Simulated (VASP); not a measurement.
# Ir3Os (Pm-3m) in VASP: further runs

The runs below take Ir3Os through single point, with PBEsol.

All numbers are computed with VASP 6.6.1; they aren't measurements. Logs are shortened: lines on timing, memory, paths and dates and some standing lists are left out, and cuts for length are marked.

### 1 The cell of the first run

The structure is cubic, space group Pm-3m (No. 221). The conventional cell has a = 3.770 Å, b = 3.770 Å, c = 3.770 Å, α = 90.00°, β = 90.00°, γ = 90.00°. Within 3.5 Å of Os (site symmetry m-3m) lie 12 Ir at 2.67 Å. Ir (site symmetry 4/mmm) has 4 Os at 2.67 Å and 8 Ir at 2.67 Å within 3.5 Å.

### 2 Single point, PBEsol

INCAR reads:

```
SYSTEM = Ir3Os
ALGO = Normal
EDIFF = 1E-6
ENCUT = 560
GGA = PS
GGA_COMPAT = .False.
ISIF = 2
ISMEAR = -1
LASPH = .True.
LCHARG = .False.
LREAL = .False.
LWAVE = .False.
NBANDS = 42
NELM = 120
PREC = Accurate
SIGMA = 0.05
```

KPOINTS reads:

```
k-points
0
Gamma
  7 7 7
  0 0 0
```

POSCAR reads:

```
Ir3Os
1.0
    3.7699210227      0.0000000000      0.0000000000
    0.0000000000      3.7699210227      0.0000000000
    0.0000000000      0.0000000000      3.7699210227
Os Ir
1 3
Direct
    0.0000000000      0.0000000000      0.0000000000
    0.0000000000      0.5000000000      0.5000000000
    0.5000000000      0.5000000000      0.0000000000
    0.5000000000      0.0000000000      0.5000000000
```

Potentials or basis: VASP PAW PBE potentials, release 64 (Os_sv_GW, Ir_sv_GW).

On the command line:

```sh
> cat potpaw_PBE.64/Os_sv_GW/POTCAR potpaw_PBE.64/Ir_sv_GW/POTCAR > POTCAR
> mpirun -np 1 vasp_std > vasp.out
```

OUTCAR:

```text
SYSTEM = Ir3Os
   EDIFF = 1E-6
   ENCUT = 560
   GGA = PS
   ISIF = 2
   ISMEAR = -1
   LASPH = .True.
   LREAL = .False.
   NELM = 120
   PREC = Accurate

 ion  position               nearest neighbor table
   1  0.000  0.000  0.000-   2 2.67   3 2.67   4 2.67   2 2.67   4 2.67   2 2.67   3 2.67   2 2.67
                             3 2.67   4 2.67   4 2.67   3 2.67
   2  0.000  0.500  0.500-   1 2.67   3 2.67   4 2.67   1 2.67   3 2.67   1 2.67   4 2.67   1 2.67
                             3 2.67   4 2.67   3 2.67   4 2.67
   3  0.500  0.500  0.000-   1 2.67   2 2.67   4 2.67   2 2.67   4 2.67   1 2.67   4 2.67   4 2.67
                             1 2.67   2 2.67   2 2.67   1 2.67
   4  0.500  0.000  0.500-   1 2.67   2 2.67   3 2.67   1 2.67   3 2.67   2 2.67   3 2.67   3 2.67
                             1 2.67   2 2.67   1 2.67   2 2.67

  LATTYP: Found a simple cubic cell.
 ALAT       =     3.7699210227

  Lattice vectors:

 A1 = (   3.7699210227,   0.0000000000,   0.0000000000)
 A2 = (   0.0000000000,   3.7699210227,   0.0000000000)
 A3 = (   0.0000000000,   0.0000000000,   3.7699210227)

Analysis of symmetry for initial positions (statically):
=====================================================================
 Subroutine PRICEL returns:
 Original cell was already a primitive cell.

 Routine SETGRP: Setting up the symmetry group for a
 simple cubic supercell.

 Subroutine GETGRP returns: Found 48 space group operations
 (whereof 48 operations were pure point group operations)
 out of a pool of 48 trial point group operations.

The static configuration has the point symmetry O_h .

Analysis of symmetry for dynamics (positions and initial velocities):
=====================================================================
 Subroutine PRICEL returns:
 Original cell was already a primitive cell.

 Routine SETGRP: Setting up the symmetry group for a
 simple cubic supercell.

 Subroutine GETGRP returns: Found 48 space group operations
 (whereof 48 operations were pure point group operations)
 out of a pool of 48 trial point group operations.

The dynamic configuration has the point symmetry O_h .

 Subroutine INISYM returns: Found 48 space group operations
 (whereof 48 operations are pure point group operations),
 and found     1 'primitive' translations

----------------------------------------------------------------------------------------

                                     Primitive cell

  volume of cell :      53.5793

  direct lattice vectors                    reciprocal lattice vectors
     3.769921023  0.000000000  0.000000000     0.265257546  0.000000000  0.000000000
     0.000000000  3.769921023  0.000000000     0.000000000  0.265257546  0.000000000
     0.000000000  0.000000000  3.769921023     0.000000000  0.000000000  0.265257546

  length of vectors
     3.769921023  3.769921023  3.769921023     0.265257546  0.265257546  0.265257546

  position of ions in fractional coordinates (direct lattice)
     0.000000000  0.000000000  0.000000000
     0.000000000  0.500000000  0.500000000
     0.500000000  0.500000000  0.000000000
     0.500000000  0.000000000  0.500000000

  ion indices of the primitive-cell ions
   primitive index   ion index
                 1           1
                 2           2
                 3           3
                 4           4

----------------------------------------------------------------------------------------

 KPOINTS: k-points

Automatic generation of k-mesh.
 Grid dimensions read from file:
 generate k-points for:    7    7    7

 Generating k-lattice:

  Cartesian coordinates                     Fractional coordinates (reciprocal lattice)
     0.037893935  0.000000000  0.000000000     0.142857143  0.000000000  0.000000000
     0.000000000  0.037893935  0.000000000     0.000000000  0.142857143  0.000000000
     0.000000000  0.000000000  0.037893935     0.000000000  0.000000000  0.142857143

  Length of vectors
     0.037893935  0.037893935  0.037893935

  Shift w.r.t. Gamma in fractional coordinates (k-lattice)
     0.000000000  0.000000000  0.000000000

 Subroutine IBZKPT returns following result:
 ===========================================

 Found     20 irreducible k-points:

 Following reciprocal coordinates:
            Coordinates               Weight
  0.000000  0.000000  0.000000      1.000000
  0.142857  0.000000  0.000000      6.000000
  0.285714  0.000000  0.000000      6.000000
  0.428571  0.000000  0.000000      6.000000
  0.142857  0.142857  0.000000     12.000000
  0.285714  0.142857  0.000000     24.000000
[... 12 lines left out ...]
  0.428571  0.428571  0.285714     24.000000
  0.428571  0.428571  0.428571      8.000000
   k-points           NKPTS =     20   k-points in BZ     NKDIM =     20   number of bands    NBANDS=     42
   number of dos      NEDOS =    301   number of ions     NIONS =      4
   total plane-waves  NPLWV =  27000
   dimension x,y,z NGX =    30 NGY =   30 NGZ =   30
   dimension x,y,z NGXF=    60 NGYF=   60 NGZF=   60
   ions per type =               1   3
   NGX,Y,Z   is equivalent  to a cutoff of  13.23, 13.23, 13.23 a.u.
   NGXF,Y,Z  is equivalent  to a cutoff of  26.46, 26.46, 26.46 a.u.
 SYSTEM =  Ir3Os
   PREC   = accura    normal or accurate (medium, high low for compatibility)
   ISTART =      0    job   : 0-new  1-cont  2-samecut
   ICHARG =      2    charge: 1-file 2-atom 10-const
   ISPIN  =      1    spin polarized calculation?
   LNONCOLLINEAR =      F non collinear calculations
   LSORBIT =      F    spin-orbit coupling
   LASPH  =      T    aspherical Exc in radial PAW
   ENCUT  =  560.0 eV  41.16 Ry    6.42 a.u.   7.27  7.27  7.27*2*pi/ulx,y,z
   NELM   =    120;   NELMIN=  2; NELMDL= -5     # of ELM steps
   EDIFF  = 0.1E-05   stopping-criterion for ELM
   LREAL  =      F    real-space projection
   EDIFFG = 0.1E-04   stopping-criterion for IOM
   NSW    =      0    number of steps for IOM
   IBRION =     -1    ionic relax: 0-MD 1-quasi-New 2-CG
   NFREE  =      0    steps in history (QN), initial steepest desc. (CG)
   ISIF   =      2    stress and relaxation
   ISYM   =      2    0-nonsym 1-usesym 2-fastsym
   POTIM  = 0.5000    time-step for ionic-motion
   TEBEG  =    0.0;   TEEND  =   0.0 temperature during run
   PSTRESS=    0.0 pullay stress
   NELECT =      67.0000    total number of electrons
   NUPDOWN=      -1.0000    fix difference up-down
   EMIN   =  10.00;   EMAX   =-10.00  energy-range for DOS
   EFERMI =   0.00;   METHOD = LEGACY
   ISMEAR =    -1;   SIGMA  =   0.05  broadening in eV -4-tet -1-fermi 0-gaus
   EFERMI_NEDOS =   21; number of points for ismear=-14 and -15
   IALGO  =     38    algorithm
   IMIX   =      4    mixing-type and parameters
     AMIX     =   0.40;   BMIX     =  1.00
     AMIX_MAG =   1.60;   BMIX_MAG =  1.00
  volume/ion in A,a.u.               =      13.39        90.39
  Fermi-wavevector in a.u.,A,eV,Ry     =   1.763738  3.332982 42.324640  3.110773
  Thomas-Fermi vector in A             =   2.831855
   LORBIT       =      0    0 simple, 1 ext, 2 COOP (PROOUT), +10 PAW based schemes
   GGA     = PS    functional components
   LHFCALC =     F    Hartree Fock is set to
   AEXX    =    0.0000 exact exchange contribution
   IVDW    =     0    specifies the selected vdW correction
   LEPSILON=     F    determine dielectric tensor
   LRPA    =     F    only Hartree local field effects (RPA)
 non-spin polarized calculation
  energy-cutoff  :      560.00
  volume of cell :       53.58
 maximum number of plane-waves:      1623
 NGX is ok and might be reduce to    30
   NGX = 15   NGY = 15   NGZ = 15

 number of electron      66.9999997 magnetization

 Free energy of the ion-electron system (eV)
  ---------------------------------------------------
  ext. energy  EPLUGINS =         0.00000000
  ---------------------------------------------------
  free energy    TOTEN  =       -44.27631696 eV

  energy without entropy =      -44.23000966  energy(sigma->0) =      -44.25316331

 E-fermi :  14.0591     XC(G=0): -15.0520

 val. band max:       14.0449195210   @ k =   0.4286   0.2857   0.2857
 cond. band min:      14.0647747863   @ k =   0.4286   0.1429   0.0000
 fundamental gap:      0.0198552653
 Fermi energy:        14.0590755187

 k-point     1 :       0.0000    0.0000    0.0000
  band No.  band energies     occupation
      1     -79.1816      2.00000
      2     -79.0957      2.00000
      3     -79.0957      2.00000
      4     -72.6452      2.00000
      5     -36.2954      2.00000
      6     -36.2954      2.00000
[... 34 lines left out ...]
     41      25.5894      0.00000
     42      25.5897      0.00000

 k-point     2 :       0.1429    0.0000    0.0000
  band No.  band energies     occupation
      1     -79.1776      2.00000
      2     -79.1002      2.00000
      3     -79.0966      2.00000
      4     -72.6456      2.00000
      5     -36.2761      2.00000
      6     -36.2761      2.00000
[... 34 lines left out ...]
     41      23.9661      0.00000
     42      24.4898      0.00000

 k-point     3 :       0.2857    0.0000    0.0000
  band No.  band energies     occupation
      1     -79.1675      2.00000
      2     -79.1102      2.00000
      3     -79.0963      2.00000
      4     -72.6457      2.00000
      5     -36.2247      2.00000
      6     -36.2247      2.00000
[... 34 lines left out ...]
     41      22.9894      0.00000
     42      23.6116      0.00000

 k-point     4 :       0.4286    0.0000    0.0000
  band No.  band energies     occupation
      1     -79.1558      2.00000
      2     -79.1225      2.00000
      3     -79.0962      2.00000
      4     -72.6460      2.00000
      5     -36.1694      2.00000
      6     -36.1694      2.00000
[... 664 lines left out ...]
     41      21.5192      0.00000
     42      21.7565      0.00000

 k-point    19 :       0.4286    0.4286    0.2857
  band No.  band energies     occupation
      1     -79.1309      2.00000
      2     -79.1230      2.00000
      3     -79.1194      2.00000
      4     -72.6457      2.00000
      5     -36.3901      2.00000
      6     -36.2334      2.00000
[... 34 lines left out ...]
     41      21.9947      0.00000
     42      22.9724      0.00000

 k-point    20 :       0.4286    0.4286    0.4286
  band No.  band energies     occupation
      1     -79.1272      2.00000
      2     -79.1230      2.00000
      3     -79.1230      2.00000
      4     -72.6456      2.00000
      5     -36.4511      2.00000
      6     -36.2460      2.00000
[... 34 lines left out ...]
     41      22.1530      0.00000
     42      22.1753      0.00000

------------------------ aborting loop because EDIFF is reached ----------------------------------------

  FORCE on cell =-STRESS in cart. coord.  units (eV):
  Direction    XX          YY          ZZ          XY          YZ          ZX
  --------------------------------------------------------------------------------------
  -------------------------------------------------------------------------------------
  Total        6.0610447      6.0610447      6.0610447      0.0000000      0.0000000     -0.0000000
  in kB      181.2430292    181.2430292    181.2430292      0.0000000      0.0000000     -0.0000000
  external PRESSURE =     181.2430292 kB  Pullay stress =       0.0000000 kB

 VOLUME and BASIS-vectors are now :
 -----------------------------------------------------------------------------
  energy-cutoff  :      560.00
  volume of cell :       53.58
      direct lattice vectors                 reciprocal lattice vectors
     3.769921023  0.000000000  0.000000000     0.265257546  0.000000000  0.000000000
     0.000000000  3.769921023  0.000000000     0.000000000  0.265257546  0.000000000
     0.000000000  0.000000000  3.769921023     0.000000000  0.000000000  0.265257546

 POSITION                                       TOTAL-FORCE (eV/Angst)
 -----------------------------------------------------------------------------------
      0.00000      0.00000      0.00000         0.000000      0.000000      0.000000
      0.00000      1.88496      1.88496         0.000000      0.000000      0.000000
      1.88496      1.88496      0.00000         0.000000      0.000000      0.000000
      1.88496      0.00000      1.88496         0.000000      0.000000      0.000000
 -----------------------------------------------------------------------------------
    total drift:                                0.000000      0.000000     -0.000000

  FREE ENERGIE OF THE ION-ELECTRON SYSTEM (eV)
  ---------------------------------------------------
  free  energy   TOTEN  =       -44.2763169556 eV

  energy  without entropy=      -44.2300096550  energy(sigma->0) =      -44.25316331
```

It took 36 s on 1 thread of Intel Xeon Platinum 8559C (Emerald Rapids), shared host; peak memory 0.19 GiB.

What came out:

```
Free energy            : -44.2763 eV
Pressure               : 18.1 GPa
Band gap on the k mesh : zero (an odd number of electrons rules out a gap without spin polarisation)
```

Levels at points of the mesh, in eV from the Fermi level:
```
           k point  band 29  band 30  band 31  band 32  band 33  band 34  band 35  band 36  band 37  band 38
(0.00, 0.00, 0.00)     0.91     1.55     1.55     1.58     1.58     1.58     1.74     1.74     1.74     2.42
```

Caveat: the cell stands under pressure; the PAW data sets were made with another functional, which shifts forces and pressure a little; spin-orbit coupling is left out, which moves the levels of the heavy elements.

### 3 Single point, PBEsol

This run uses another cell than the first one, of 13.68 Å³/atom.

INCAR reads:

```
  ALGO = Normal
  EDIFF = 1E-6
  ENCUT = 560
  GGA = PS
  GGA_COMPAT = False
  ISIF = 2
  ISMEAR = -1
  LASPH = True
  LCHARG = False
  LREAL = False
  LWAVE = False
  NBANDS = 42
  NELM = 120
  PREC = Accurate
  SIGMA = 0.05
```

KPOINTS reads:

```
k-points
0
Gamma
  7 7 7
```

POSCAR reads:

```
Ir3Os
1.0
    3.7968160139      0.0000000000      0.0000000000
    0.0000000000      3.7968160139      0.0000000000
    0.0000000000      0.0000000000      3.7968160139
Os Ir
1 3
Direct
    0.0000000000      0.0000000000      0.0000000000
    0.0000000000      0.5000000000      0.5000000000
    0.5000000000      0.5000000000      0.0000000000
    0.5000000000      0.0000000000      0.5000000000
```

Potentials or basis: VASP PAW PBE potentials, release 64 (Os_sv_GW, Ir_sv_GW).

On the command line:

```sh
> cat potpaw_PBE.64/Os_sv_GW/POTCAR potpaw_PBE.64/Ir_sv_GW/POTCAR > POTCAR
> mpirun -np 1 vasp_std > vasp.out
```

It took 44 s on 1 thread of AMD EPYC 7R13 (Zen 3), shared host; peak memory 0.17 GiB.

The run converged. Its results:

| Item | Value |
| --- | --- |
| Free energy | -44.3842 eV |
| Pressure | 8.2 GPa |
| Band gap on the k mesh | zero (an odd number of electrons rules out a gap without spin polarisation) |

Levels at points of the mesh, in eV from the Fermi level:
```
           k point  band 29  band 30  band 31  band 32  band 33  band 34  band 35  band 36  band 37  band 38
(0.00, 0.00, 0.00)     0.87     1.50     1.50     1.51     1.51     1.51     1.73     1.73     1.73     2.34
```

Caveat: the cell stands under pressure; the PAW data sets were made with another functional, which shifts forces and pressure a little; spin-orbit coupling is left out, which moves the levels of the heavy elements.

### 4 Single point, PBEsol

This run uses another cell than the first one, of 13.84 Å³/atom.

INCAR reads:

```
PREC     = Accurate       # precision mode
ENCUT    = 560            # plane-wave cutoff, eV
EDIFF    = 1E-6           # SCF threshold, eV
ISMEAR   = -1             # smearing method
SIGMA    = 0.05           # smearing width, eV
LREAL    = False          # projectors in reciprocal space
LASPH    = True           # aspherical terms in the spheres
NELM     = 120            # most SCF steps
ALGO     = Normal         # electronic algorithm
ISIF     = 2              # what is computed and relaxed
LWAVE    = False          # write WAVECAR
LCHARG   = True           # write CHGCAR
GGA      = PS             # functional
LELF     = True           # ELF
LVHAR    = True         
NBANDS   = 42             # bands
GGA_COMPAT= False
```

KPOINTS reads:

```
regular mesh
0
Gamma
  7 7 7
```

POSCAR reads:

```
Ir3Os
1.0
    3.8114456162      0.0000000000      0.0000000000
    0.0000000000      3.8114456162      0.0000000000
    0.0000000000      0.0000000000      3.8114456162
Os Ir
1 3
Direct
    0.0000000000      0.0000000000      0.0000000000
    0.0000000000      0.5000000000      0.5000000000
    0.5000000000      0.5000000000      0.0000000000
    0.5000000000      0.0000000000      0.5000000000
```

On the command line:

```sh
> cat potpaw_PBE.64/Os_sv_GW/POTCAR potpaw_PBE.64/Ir_sv_GW/POTCAR > POTCAR
> mpirun -np 1 vasp_std > vasp.out
```

It took 44 s on 1 thread of AMD EPYC 7R13 (Zen 3), shared host; peak memory 0.17 GiB.

The run converged. Its results:

* Free energy: -44.4140 eV
* Pressure: 3.2 GPa
* Band gap on the k mesh: zero (an odd number of electrons rules out a gap without spin polarisation)

Levels at points of the mesh, in eV from the Fermi level:
```csv
k point,band 31,band 32,band 33,band 34,band 35,band 36
"(0.00, 0.00, 0.00)",1.47,1.48,1.48,1.48,1.72,1.72
```

Caveat: the cell stands under pressure; the PAW data sets were made with another functional, which shifts forces and pressure a little; spin-orbit coupling is left out, which moves the levels of the heavy elements.

### 5 The runs side by side

| cell | gap on the mesh (eV) | pressure (GPa) |
| --- | --- | --- |
| a = 3.770 Å, 4 atoms | none | 18.1 |
| a = 3.797 Å, 4 atoms | none | 8.2 |
| a = 3.811 Å, 4 atoms | none | 3.2 |

Alike in all rows: task single point; level PBEsol; potentials or basis VASP PAW PBE potentials, release 64 (Os_sv_GW, Ir_sv_GW); no spin polarisation; k mesh 7 × 7 × 7; cutoff (eV) 560; smearing fermi-dirac 0.05 eV.

Caveats: the cell stands under pressure; the PAW data sets were made with another functional, which shifts forces and pressure a little; spin-orbit coupling is left out, which moves the levels of the heavy elements.

Total energies depend on the potentials used, so only differences within one code and one set of settings carry meaning.
